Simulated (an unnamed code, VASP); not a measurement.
# B (Boron): VASP beside the unnamed code, part 2 of 2

Wanted: the spread between two codes on one cell, functional and k mesh. The cell is taken from a series of runs on this material, whose earlier steps may have relaxed, scaled, displaced or heated it; both programs get it as it stands.

VASP 6.6.1 and the unnamed code.

So far: Set-up; the unnamed code: single point, PBE0.

### 3. VASP: single point, PBE0

Level of this step: PBE0; plane waves and PAW (B) (VASP).

The same cell, functional and mesh now go to VASP, with its own data sets.

Lines of VASP's logs that name or quote its potential files are left out.

The run reads the wave functions of an earlier VASP run, which isn't shown here.

INCAR reads:

```
SYSTEM = B
PREC = Accurate
ENCUT = 420
EDIFF = 1E-06
NELM = 100
ISMEAR = 0
SIGMA = 0.01
LREAL = .FALSE.
ALGO = Normal
LHFCALC = .TRUE.
AEXX = 0.25
GGA = PE
LASPH = .TRUE.
NBANDS = 30
PRECFOCK = Fast
LORBIT = 11
LWAVE = .FALSE.
LCHARG = .FALSE.
KPAR = 8
ISIF = 2
```

POSCAR reads:

```
B
1.0
    2.4589500000      1.4196754444      4.1935000000
   -2.4589500000      1.4196754444      4.1935000000
    0.0000000000     -2.8393508888      4.1935000000
B
12
Direct
    0.0101900000      0.6536100000      0.0101900000
    0.0101900000      0.0101900000      0.6536100000
    0.6536100000      0.0101900000      0.0101900000
    0.9898100000      0.3463900000      0.9898100000
    0.3463900000      0.9898100000      0.9898100000
    0.9898100000      0.9898100000      0.3463900000
    0.2211800000      0.6306000000      0.2211800000
    0.2211800000      0.2211800000      0.6306000000
    0.6306000000      0.2211800000      0.2211800000
    0.7788200000      0.3694000000      0.7788200000
    0.3694000000      0.7788200000      0.7788200000
    0.7788200000      0.7788200000      0.3694000000
```

KPOINTS reads:

```
Automatic mesh
0
Gamma
4 4 4
0 0 0
```

PAW data sets: B (PBE family, release 64).

Command:

```console
mpirun -np 8 vasp_std
```

Numbers of over 12 decimals in the logs are rounded to 6 here.

Output:

```text
[banner, memory and clock lines left out]
running    8 mpi-ranks, on    1 nodes
 distrk:  each k-point on    1 cores,    8 groups
 distr:  one band on    1 cores,    1 groups

 POSCAR found type information on POSCAR B
 POSCAR found :  1 types and      12 ions
|                                                                             |
|           W    W    AA    RRRRR   N    N  II  N    N   GGGG   !!!           |
|           W    W   A  A   R    R  NN   N  II  NN   N  G    G  !!!           |
|           W    W  A    A  R    R  N N  N  II  N N  N  G       !!!           |
|           W WW W  AAAAAA  RRRRR   N  N N  II  N  N N  G  GGG   !            |
|           WW  WW  A    A  R   R   N   NN  II  N   NN  G    G                |
|           W    W  A    A  R    R  N    N  II  N    N   GGGG   !!!           |
|                                                                             |
|     For optimal performance we recommend to set                             |
|       NCORE = 2 up to number-of-cores-per-socket                            |
|     NCORE specifies how many cores store one orbital (NPAR=cpu/NCORE).      |
|     This setting can greatly improve the performance of VASP for DFT.       |
|     The default, NCORE=1 might be grossly inefficient on modern             |
|     multi-core architectures or massively parallel machines. Do your        |
|     Unfortunately you need to use the default for GW and RPA                |
|     calculations (for HF NCORE is supported but not extensively tested      |
|     yet).                                                                   |
|                                                                             |

 LDA part: xc-table for (Slater+PW92), standard interpolation
 found WAVECAR, reading the header
 POSCAR, INCAR and KPOINTS ok, starting setup
 FFT: planning ... GRIDC
 FFT: planning ... GRID_SOFT
 FFT: planning ... GRID
 reading WAVECAR
 the WAVECAR file was read successfully
 initial charge from wavefunction
 entering main loop
       N       E                     dE             d eps       ncg     rms          rms(c)
DAV:   1    -0.931525424913E+02   -0.93153E+02   -0.91104E-01   816   0.631E+00    0.818E-01
DAV:   2    -0.931614951916E+02   -0.89527E-02   -0.31934E-02   976   0.951E-01    0.536E-01
DAV:   3    -0.931597371969E+02    0.17580E-02   -0.19347E-03   962   0.250E-01    0.309E-01
DAV:   4    -0.931591728519E+02    0.56435E-03   -0.53044E-04   928   0.131E-01    0.176E-01
DAV:   5    -0.931589737991E+02    0.19905E-03   -0.83399E-05   896   0.552E-02    0.100E-01
DAV:   6    -0.931589058174E+02    0.67982E-04   -0.28078E-05   896   0.319E-02    0.570E-02
DAV:   7    -0.931588846006E+02    0.21217E-04   -0.95956E-06   916   0.183E-02    0.324E-02
DAV:   8    -0.931588778505E+02    0.67500E-05   -0.25134E-06   784   0.981E-03    0.185E-02
DAV:   9    -0.931588757031E+02    0.21475E-05   -0.88890E-07   534   0.598E-03    0.105E-02
DAV:  10    -0.931588750653E+02    0.63781E-06   -0.30037E-07   552   0.329E-03
   1 F= -.93158875E+02 E0= -.93158875E+02  d E =-.394928E-60
```

From OUTCAR (step 3):

```text
ion  position               nearest neighbor table
   1  0.010  0.654  0.010-   4 1.67   2 1.75   3 1.75   7 1.80  11 1.81  12 1.81
   2  0.010  0.010  0.654-   6 1.67   3 1.75   1 1.75   8 1.80  10 1.81  11 1.81
   3  0.654  0.010  0.010-   5 1.67   2 1.75   1 1.75   9 1.80  10 1.81  12 1.81
   4  0.990  0.346  0.990-   1 1.67   6 1.75   5 1.75  10 1.80   9 1.81   8 1.81
   5  0.346  0.990  0.990-   3 1.67   6 1.75   4 1.75  11 1.80   7 1.81   8 1.81
   6  0.990  0.990  0.346-   2 1.67   4 1.75   5 1.75  12 1.80   9 1.81   7 1.81
   7  0.221  0.631  0.221-  11 1.79  12 1.79   1 1.80   5 1.81   6 1.81   8 2.01   9 2.01
   8  0.221  0.221  0.631-  10 1.79  11 1.79   2 1.80   4 1.81   5 1.81   7 2.01   9 2.01
   9  0.631  0.221  0.221-  10 1.79  12 1.79   3 1.80   4 1.81   6 1.81   8 2.01   7 2.01
  10  0.779  0.369  0.779-   9 1.79   8 1.79   4 1.80   3 1.81   2 1.81  12 2.01  11 2.01
  11  0.369  0.779  0.779-   7 1.79   8 1.79   5 1.80   1 1.81   2 1.81  12 2.01  10 2.01
  12  0.779  0.779  0.369-   7 1.79   9 1.79   6 1.80   3 1.81   1 1.81  10 2.01  11 2.01

  LATTYP: Found a trigonal (rhomboedric) cell.
 ALAT       =     5.0643218421
 COS(alpha) =     0.5284944640

 Subroutine GETGRP returns: Found 12 space group operations
 (whereof 12 operations were pure point group operations)

The static configuration has the point symmetry D_3d.

 Found     13 irreducible k-points:

   k-points           NKPTS =     13   k-points in BZ     NKDIM =     64   number of bands    NBANDS=     30

   dimension x,y,z NGX =    36 NGY =   36 NGZ =   36
   dimension x,y,z NGXF=    72 NGYF=   72 NGZF=   72

   ENCUT  =  420.0 eV  30.87 Ry    5.56 a.u.   8.46  8.46  8.46*2*pi/ulx,y,z

   NELECT =      36.0000    total number of electrons

 k-points in reciprocal lattice and weights: Automatic mesh
   0.00000000  0.00000000  0.00000000       0.016
   0.25000000  0.00000000  0.00000000       0.094
   0.50000000  0.00000000  0.00000000       0.047
   0.25000000  0.25000000  0.00000000       0.094
   0.50000000  0.25000000 -0.00000000       0.188
  -0.25000000  0.25000000  0.00000000       0.094
   0.50000000  0.50000000  0.00000000       0.047
   0.25000000  0.25000000  0.25000000       0.031
   0.50000000  0.25000000  0.25000000       0.094
  -0.25000000  0.25000000  0.25000000       0.094
   0.50000000  0.50000000  0.25000000       0.094
  -0.25000000  0.50000000  0.25000000       0.094
   0.50000000  0.50000000  0.50000000       0.016

  exchange ACFDT corr.  =         0.00000000  see jH, gK, PRB 81, 115126

 average (electrostatic) potential at core
       1 -22.0665       2 -22.0665       3 -22.0665       4 -22.0665       5 -22.0665
       6 -22.0665       7 -23.6812       8 -23.6812       9 -23.6812      10 -23.6812
      11 -23.6812      12 -23.6812

 E-fermi :   5.2798

 k-point     1 :       0.0000    0.0000    0.0000
  band No.  band energies     occupation
    ...
     14       0.2521      2.00000
     15       3.5781      2.00000
     16       3.9356      2.00000
     17       3.9356      2.00000
     18       4.7586      2.00000
     19       7.8686      0.00000
     20      11.4323      0.00000
     21      11.4323      0.00000
     22      11.5023      0.00000
     23      11.5023      0.00000
    ...

 k-point     2 :       0.2500    0.0000    0.0000
  band No.  band energies     occupation
    ...
     14       1.6945      2.00000
     15       2.3910      2.00000
     16       2.7597      2.00000
     17       3.2957      2.00000
     18       4.1660      2.00000
     19       8.5313      0.00000
     20       9.9383      0.00000
     21      10.6682      0.00000
     22      11.7875      0.00000
     23      12.6540      0.00000
    ...

 k-point     3 :       0.5000    0.0000    0.0000
  band No.  band energies     occupation
    ...
     14       1.5743      2.00000
     15       2.1900      2.00000
     16       2.8936      2.00000
     17       3.2784      2.00000
     18       4.2029      2.00000
     19       8.4143      0.00000
     20       9.9087      0.00000
     21      10.3191      0.00000
     22      11.5525      0.00000
     23      11.8166      0.00000
    ...

  Total       -3.3301372     -3.3301372     -2.8438981      0.0000000     -0.0000000      0.0000000
  in kB      -60.7443716    -60.7443716    -51.8749807      0.0000000     -0.0000000      0.0000000
  external PRESSURE =     -57.7879080 kB  Pullay stress =       0.0000000 kB

  energy-cutoff  :      420.00
  volume of cell :       87.83
      direct lattice vectors                 reciprocal lattice vectors
     2.458950000  1.419675444  4.193500000     0.203338823  0.117397724  0.079488097
    -2.458950000  1.419675444  4.193500000    -0.203338823  0.117397724  0.079488097
     0.000000000 -2.839350889  4.193500000     0.000000000 -0.234795449  0.079488097

 POSITION                                       TOTAL-FORCE (eV/Angst)
 -----------------------------------------------------------------------------------
     -1.58214      0.91345      2.82638        -0.137364      0.079307      0.153849
      0.00000     -1.82690      2.82638         0.000000     -0.158614      0.153849
      1.58214      0.91345      2.82638         0.137364      0.079307      0.153849
      1.58214     -0.91345      9.75412         0.137364     -0.079307     -0.153849
     -1.58214     -0.91345      9.75412        -0.137364     -0.079307     -0.153849
      0.00000      1.82690      9.75412         0.000000      0.158614     -0.153849
     -1.00674      0.58124      4.49946        -0.211366      0.122032     -0.075781
      0.00000     -1.16249      4.49946         0.000000     -0.244064     -0.075781
      1.00674      0.58124      4.49946         0.211366      0.122032     -0.075781
      1.00674     -0.58124      8.08104         0.211366     -0.122032      0.075781
     -1.00674     -0.58124      8.08104        -0.211366     -0.122032      0.075781
      0.00000      1.16249      8.08104         0.000000      0.244064      0.075781
 -----------------------------------------------------------------------------------
    total drift:                               -0.000000     -0.000000     -0.000000

  FREE ENERGIE OF THE ION-ELECTRON SYSTEM (eV)
  ---------------------------------------------------
  free  energy   TOTEN  =       -93.1588750653 eV

  energy  without entropy=      -93.1588750653  energy(sigma->0) =      -93.15887507

 total charge
# of ion       s       p       d       tot
------------------------------------------
    1        0.709   1.388   0.000   2.097
    2        0.709   1.388   0.000   2.097
    3        0.709   1.388   0.000   2.097
    4        0.709   1.388   0.000   2.097
    5        0.709   1.388   0.000   2.097
    6        0.709   1.388   0.000   2.097
    7        0.657   1.275   0.000   1.932
    8        0.657   1.275   0.000   1.932
    9        0.657   1.275   0.000   1.932
   10        0.657   1.275   0.000   1.932
   11        0.657   1.275   0.000   1.932
   12        0.657   1.275   0.000   1.932
--------------------------------------------------
tot          8.195  15.980   0.000  24.174

[... 3 further parts left out ...]
```

The run ends at a pressure of -5.78 GPa, with forces up to 0.26 eV/Å.

### 4. Comparison

Known differences besides the potentials themselves: exact exchange at q = 0 is treated differently, which shows on coarse meshes; VASP keeps PBE cores, the unnamed code makes them for the functional; fixed occupations in the unnamed code, narrow Gaussian smearing in VASP; VASP takes a coarser grid for exact exchange (PRECFOCK = Fast). Total energies have different zeros and are not compared.

The two programs side by side:

```csv
quantity,unnamed code,VASP,difference
gap on the k mesh (eV),2.676,2.703,-0.026
```

A gap on the mesh is an upper bound, since the band edges may lie between its points.

### 5. Outcome

| Quantity | Value |
| --- | --- |
| difference in gap on the k mesh (single point, PBE0) | -0.026 eV |

The difference in gap on the k mesh is -0.026 eV (single point, PBE0), within the 0.08 eV picked in this series as the mark of a large difference. How closely two codes agree says nothing of how well the functional describes the real material.

[Lines on the potential files, build, host, timing and source positions are cut from VASP's logs without a mark.]

[Logs are printed without paths, hosts, clocks, repeated set-up lines and the standing remarks that a program may print on its own settings, such as how far it seeks lower states.]

[Hosts, paths, dates, database ids (printed as entryN), source tags and the programs' standing remarks are cut or masked in the printed files.]

[VASP runs that did not converge can be left out without a line of their own.]
